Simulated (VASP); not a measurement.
# YSi2Ir2 in VASP: single point with PBEsol+D4

Aim: the single point of YSi2Ir2 with PBEsol+D4.

Everything below comes from runs of VASP 6.6.1. Logs are shortened: lines on timing, memory, paths and dates and some standing lists are left out, and cuts for length are marked.

## 1. The cell of the first run

The typed cell holds 5 atoms: a = 5.721 Å, b = 5.721 Å, c = 5.721 Å, α = 138.54°, β = 138.54°, γ = 60.08°.

## 2. Single point, PBEsol+D4

INCAR reads:

```
PREC     = Accurate       # precision mode
ENCUT    = 520            # plane-wave cutoff, eV
EDIFF    = 1E-7           # SCF threshold, eV
ISMEAR   = 1              # smearing method
SIGMA    = 0.05           # smearing width, eV
LREAL    = F              # projectors in reciprocal space
LASPH    = T              # aspherical terms in the spheres
NELM     = 60             # most SCF steps
ALGO     = Normal         # electronic algorithm
ISIF     = 2              # what is computed and relaxed
LWAVE    = F              # write WAVECAR
LCHARG   = F              # write CHGCAR
GGA      = PS             # functional
IVDW     = 13             # dispersion correction
NBANDS   = 26             # bands
```

KPOINTS reads:

```
Automatic mesh
0
Gamma
  7 7 7
```

POSCAR reads:

```
YSi2Ir2
1.0
   -2.0250000000      2.0250000000      4.9525000000
    2.0250000000     -2.0250000000      4.9525000000
    2.0250000000      2.0250000000     -4.9525000000
Y Si Ir
1 2 2
Direct
   -0.0014516674      0.0034308058      0.0000000000
    0.3767851260      0.3816795075      0.0000000000
    0.6202611113      0.6252520433      0.0000000000
    0.7486078124      0.2535689191      0.5001101948
    0.2484976177      0.7534587243      0.4998898052
```

Potentials or basis: VASP PAW PBE potentials, release 64 (Y_sv, Si, Ir).

On the command line:

```bash
> cat potpaw_PBE.64/Y_sv/POTCAR potpaw_PBE.64/Si/POTCAR potpaw_PBE.64/Ir/POTCAR > POTCAR
> mpirun -np 1 vasp_std > vasp.out
```

OUTCAR:

```text
PREC = Accurate
   ENCUT = 520
   EDIFF = 1E-7
   ISMEAR = 1
   LREAL = F
   LASPH = T
   NELM = 60
   ISIF = 2
   GGA = PS
   IVDW = 13

 ion  position               nearest neighbor table
   1  0.999  0.003  0.000-   3 3.11   2 3.11   2 3.11   2 3.11   2 3.11   3 3.11   3 3.11   3 3.11
                             5 3.20   4 3.20   5 3.20   4 3.20   4 3.20   5 3.20   4 3.20   5 3.20
   2  0.377  0.382  0.000-   5 2.39   4 2.39   5 2.39   4 2.39   3 2.41   1 3.11   1 3.11   1 3.11
                             1 3.11   1 3.75
   3  0.620  0.625  0.000-   4 2.39   5 2.39   4 2.39   5 2.39   2 2.41   1 3.11   1 3.11   1 3.11
                             1 3.11   1 3.75
   4  0.749  0.254  0.500-   2 2.39   2 2.39   3 2.39   3 2.39   5 2.86   5 2.86   5 2.86   5 2.86
                             1 3.20   1 3.20   1 3.20   1 3.20
   5  0.248  0.753  0.500-   2 2.39   2 2.39   3 2.39   3 2.39   4 2.86   4 2.86   4 2.86   4 2.86
                             1 3.20   1 3.20   1 3.20   1 3.20

  LATTYP: Found a body centered tetragonal cell.
 ALAT       =     4.0500000000
 C/A-ratio  =     2.4456790123

  Lattice vectors:

 A1 = (  -2.0250000000,   2.0250000000,   4.9525000000)
 A2 = (   2.0250000000,  -2.0250000000,   4.9525000000)
 A3 = (   2.0250000000,   2.0250000000,  -4.9525000000)

Analysis of symmetry for initial positions (statically):
=====================================================================
 Subroutine PRICEL returns:
 Original cell was already a primitive cell.

 Routine SETGRP: Setting up the symmetry group for a
 body centered tetragonal supercell.

 Subroutine GETGRP returns: Found  2 space group operations
 (whereof  2 operations were pure point group operations)
 out of a pool of 16 trial point group operations.

The static configuration has the point symmetry C_1h.

Analysis of symmetry for dynamics (positions and initial velocities):
=====================================================================
 Subroutine PRICEL returns:
 Original cell was already a primitive cell.

 Routine SETGRP: Setting up the symmetry group for a
 body centered tetragonal supercell.

 Subroutine GETGRP returns: Found  2 space group operations
 (whereof  2 operations were pure point group operations)
 out of a pool of 16 trial point group operations.

The dynamic configuration has the point symmetry C_1h.

 Subroutine INISYM returns: Found  2 space group operations
 (whereof  2 operations are pure point group operations),
 and found     1 'primitive' translations

----------------------------------------------------------------------------------------

                                     Primitive cell

  volume of cell :      81.2334

  direct lattice vectors                    reciprocal lattice vectors
    -2.025000000  2.025000000  4.952500000     0.000000000  0.246913580  0.100959112
     2.025000000 -2.025000000  4.952500000     0.246913580  0.000000000  0.100959112
     2.025000000  2.025000000 -4.952500000     0.246913580  0.246913580  0.000000000

  length of vectors
     5.720883345  5.720883345  5.720883345     0.266756553  0.266756553  0.349188534

  position of ions in fractional coordinates (direct lattice)
     0.998548333  0.003430806  0.000000000
     0.376785126  0.381679508  0.000000000
     0.620261111  0.625252043  0.000000000
     0.748607812  0.253568919  0.500110195
     0.248497618  0.753458724  0.499889805

  ion indices of the primitive-cell ions
   primitive index   ion index
                 1           1
                 2           2
                 3           3
                 4           4
                 5           5

----------------------------------------------------------------------------------------

 KPOINTS: Automatic mesh

Automatic generation of k-mesh.
 Grid dimensions read from file:
 generate k-points for:    7    7    7

 Generating k-lattice:

  Cartesian coordinates                     Fractional coordinates (reciprocal lattice)
     0.000000000  0.035273369  0.014422730     0.142857143  0.000000000  0.000000000
     0.035273369  0.000000000  0.014422730     0.000000000  0.142857143  0.000000000
     0.035273369  0.035273369  0.000000000     0.000000000  0.000000000  0.142857143

  Length of vectors
     0.038108079  0.038108079  0.049884076

  Shift w.r.t. Gamma in fractional coordinates (k-lattice)
     0.000000000  0.000000000  0.000000000

 Subroutine IBZKPT returns following result:
 ===========================================

 Found    100 irreducible k-points:

 Following reciprocal coordinates:
            Coordinates               Weight
  0.000000  0.000000  0.000000      1.000000
  0.142857  0.000000 -0.000000      4.000000
  0.000000  0.142857 -0.000000      4.000000
  0.285714  0.000000 -0.000000      4.000000
  0.000000  0.285714 -0.000000      4.000000
  0.428571  0.000000 -0.000000      4.000000
[... 16 lines left out ...]
 -0.285714  0.142857  0.000000      4.000000
 -0.000000 -0.142857 -0.142857      4.000000
 [... further k-points ...]
   k-points           NKPTS =    100   k-points in BZ     NKDIM =    100   number of bands    NBANDS=     26
   number of dos      NEDOS =    301   number of ions     NIONS =      5
   total plane-waves  NPLWV = 110592
   dimension x,y,z NGX =    48 NGY =   48 NGZ =   48
   dimension x,y,z NGXF=    96 NGYF=   96 NGZF=   96
   ions per type =               1   2   2
   NGX,Y,Z   is equivalent  to a cutoff of  13.95, 13.95, 13.95 a.u.
   NGXF,Y,Z  is equivalent  to a cutoff of  27.90, 27.90, 27.90 a.u.
 SYSTEM =  unknown system
   PREC   = accura    normal or accurate (medium, high low for compatibility)
   ISTART =      0    job   : 0-new  1-cont  2-samecut
   ICHARG =      2    charge: 1-file 2-atom 10-const
   ISPIN  =      1    spin polarized calculation?
   LNONCOLLINEAR =      F non collinear calculations
   LSORBIT =      F    spin-orbit coupling
   LASPH  =      T    aspherical Exc in radial PAW
   ENCUT  =  520.0 eV  38.22 Ry    6.18 a.u.  10.64 10.64 10.64*2*pi/ulx,y,z
   NELM   =     60;   NELMIN=  2; NELMDL= -5     # of ELM steps
   EDIFF  = 0.1E-06   stopping-criterion for ELM
   LREAL  =      F    real-space projection
   EDIFFG = 0.1E-05   stopping-criterion for IOM
   NSW    =      0    number of steps for IOM
   IBRION =     -1    ionic relax: 0-MD 1-quasi-New 2-CG
   NFREE  =      0    steps in history (QN), initial steepest desc. (CG)
   ISIF   =      2    stress and relaxation
   ISYM   =      2    0-nonsym 1-usesym 2-fastsym
   POTIM  = 0.5000    time-step for ionic-motion
   TEBEG  =    0.0;   TEEND  =   0.0 temperature during run
   PSTRESS=    0.0 pullay stress
   NELECT =      37.0000    total number of electrons
   NUPDOWN=      -1.0000    fix difference up-down
   EMIN   =  10.00;   EMAX   =-10.00  energy-range for DOS
   EFERMI =   0.00;   METHOD = LEGACY
   ISMEAR =     1;   SIGMA  =   0.05  broadening in eV -4-tet -1-fermi 0-gaus
   EFERMI_NEDOS =   21; number of points for ismear=-14 and -15
   IALGO  =     38    algorithm
   IMIX   =      4    mixing-type and parameters
     AMIX     =   0.40;   BMIX     =  1.00
     AMIX_MAG =   1.60;   BMIX_MAG =  1.00
  volume/ion in A,a.u.               =      16.25       109.64
  Fermi-wavevector in a.u.,A,eV,Ry     =   1.259594  2.380287 21.586689  1.586577
  Thomas-Fermi vector in A             =   2.393146
   LORBIT       =      0    0 simple, 1 ext, 2 COOP (PROOUT), +10 PAW based schemes
   GGA     = PS    functional components
   LHFCALC =     F    Hartree Fock is set to
   AEXX    =    0.0000 exact exchange contribution
   IVDW    =    13    specifies the selected vdW correction
   LEPSILON=     F    determine dielectric tensor
   LRPA    =     F    only Hartree local field effects (RPA)
 non-spin polarized calculation
 Methfessel and Paxton  Order N= 1 SIGMA  =   0.05
  energy-cutoff  :      520.00
  volume of cell :       81.23
 maximum number of plane-waves:      2211
 NGX is ok and might be reduce to    48
   NGX = 21   NGY = 21   NGZ = 21

 number of electron      37.0000000 magnetization

 Free energy of the ion-electron system (eV)
  ---------------------------------------------------
  ext. energy  EPLUGINS =         0.00000000
  ---------------------------------------------------
  free energy    TOTEN  =       -43.60398433 eV

  energy without entropy =      -43.60201342  energy(sigma->0) =      -43.60332736

 E-fermi :   8.3155     XC(G=0): -12.0473

 val. band max:        8.3092530237   @ k =  -0.0000  -0.4286  -0.1429
 cond. band min:       8.3246240940   @ k =  -0.2857   0.2857  -0.4286
 fundamental gap:      0.0153710703
 Fermi energy:         8.3154762292

 k-point     1 :       0.0000    0.0000    0.0000
  band No.  band energies     occupation
      1     -34.0575      2.00000
      2     -14.1119      2.00000
      3     -14.0983      2.00000
      4     -14.0983      2.00000
      5      -3.5729      2.00000
      6      -0.3154      2.00000
[... 18 lines left out ...]
     25      12.5085      0.00000
     26      12.8277      0.00000

 k-point     2 :       0.1429    0.0000   -0.0000
  band No.  band energies     occupation
      1     -34.0565      2.00000
      2     -14.1231      2.00000
      3     -14.1111      2.00000
      4     -14.0954      2.00000
      5      -3.3301      2.00000
      6      -0.3087      2.00000
[... 18 lines left out ...]
     25      12.8123      0.00000
     26      13.3460      0.00000

 k-point     3 :       0.0000    0.1429   -0.0000
  band No.  band energies     occupation
      1     -34.0565      2.00000
      2     -14.1231      2.00000
      3     -14.1111      2.00000
      4     -14.0954      2.00000
      5      -3.3302      2.00000
      6      -0.3087      2.00000
[... 572 lines left out ...]
 k-point    23 :      -0.2857    0.1429    0.0000
  band No.  band energies     occupation
      1     -34.0532      2.00000
      2     -14.1740      2.00000
      3     -14.1120      2.00000
      4     -14.1051      2.00000
      5      -2.5993      2.00000
      6      -0.0796      2.00000
[... 18 lines left out ...]
     25      13.1426      0.00000
     26      13.3128      0.00000

 k-point    24 :      -0.0000   -0.1429   -0.1429
  band No.  band energies     occupation
      1     -34.0532      2.00000
      2     -14.1740      2.00000
      3     -14.1120      2.00000
      4     -14.1051      2.00000
      5      -2.5993      2.00000
      6      -0.0795      2.00000
[... 18 lines left out ...]
     25      13.1423      0.00000
     26      13.3133      0.00000

 [... further k-points ...]

------------------------ aborting loop because EDIFF is reached ----------------------------------------

  DFT-D4 for vdW energy calculation

  Edisp (eV):   -1.67267

  FORCE on cell =-STRESS in cart. coord.  units (eV):
  Direction    XX          YY          ZZ          XY          YZ          ZX
  --------------------------------------------------------------------------------------
  -------------------------------------------------------------------------------------
  Total      -1.90238    -1.90238    -1.83731    -0.00008     0.00253    -0.00253
  in kB     -37.52096   -37.52096   -36.23748    -0.00166     0.04998    -0.04998
  external pressure =      -37.09 kB  Pullay stress =        0.00 kB

 VOLUME and BASIS-vectors are now :
 -----------------------------------------------------------------------------
  energy-cutoff  :      520.00
  volume of cell :       81.23
      direct lattice vectors                 reciprocal lattice vectors
    -2.025000000  2.025000000  4.952500000     0.000000000  0.246913580  0.100959112
     2.025000000 -2.025000000  4.952500000     0.246913580  0.000000000  0.100959112
     2.025000000  2.025000000 -4.952500000     0.246913580  0.246913580  0.000000000

 POSITION                                       TOTAL-FORCE (eV/Angst)
 -----------------------------------------------------------------------------------
     -2.01511      2.01511      4.96230         0.000621     -0.000621      0.001958
      0.00991     -0.00991      3.75630        -0.000702      0.000702      0.077637
      0.01011     -0.01011      6.16840         0.000852     -0.000852     -0.070688
      0.01027      2.01518      2.48648        -0.005780     -0.005009     -0.004454
      2.03482     -0.01027      2.48648         0.005009      0.005780     -0.004454
 -----------------------------------------------------------------------------------
    total drift:                                0.000025     -0.000025      0.000015

  FREE ENERGIE OF THE ION-ELECTRON SYSTEM (eV)
  ---------------------------------------------------
  free  energy   TOTEN  =       -45.2766550181 eV

  energy  without entropy=      -45.2746841101  energy(sigma->0) =      -45.27599805
```

It took 4.1 min on 1 thread of Intel Xeon 6975P-C (Granite Rapids), shared host; peak memory 0.49 GiB.

What came out:

| Quantity | Value |
| --- | --- |
| Free energy | -45.2767 eV |
| Pressure | -3.7 GPa |
| Largest force | 0.078 eV/Å |
| Band gap on the k mesh | zero (an odd number of electrons rules out a gap without spin polarisation) |
| Dispersion energy per atom | -0.335 eV |

Forces in eV/Å, atoms in the order of the input:
```
Y    0.001 -0.001  0.002
Si  -0.001  0.001  0.078
Si   0.001 -0.001 -0.071
Ir  -0.006 -0.005 -0.004
Ir   0.005  0.006 -0.004
```

Stress tensor (GPa, compression positive):
```
-3.75  0.00  0.00
 0.00 -3.75  0.00
 0.00  0.00 -3.62
```

Levels at points of the mesh, in eV from the Fermi level:
| k point | band 17 | band 18 | band 19 | band 20 | band 21 | band 22 |
| --- | --- | --- | --- | --- | --- | --- |
| (0.00, 0.00, 0.00) | -1.13 | -1.09 | -0.65 | 0.70 | 2.35 | 2.35 |

Caveat: the cell stands under tension; the PAW data sets were made with another functional, which shifts forces and pressure a little; spin-orbit coupling is left out, which moves the levels of the heavy elements.
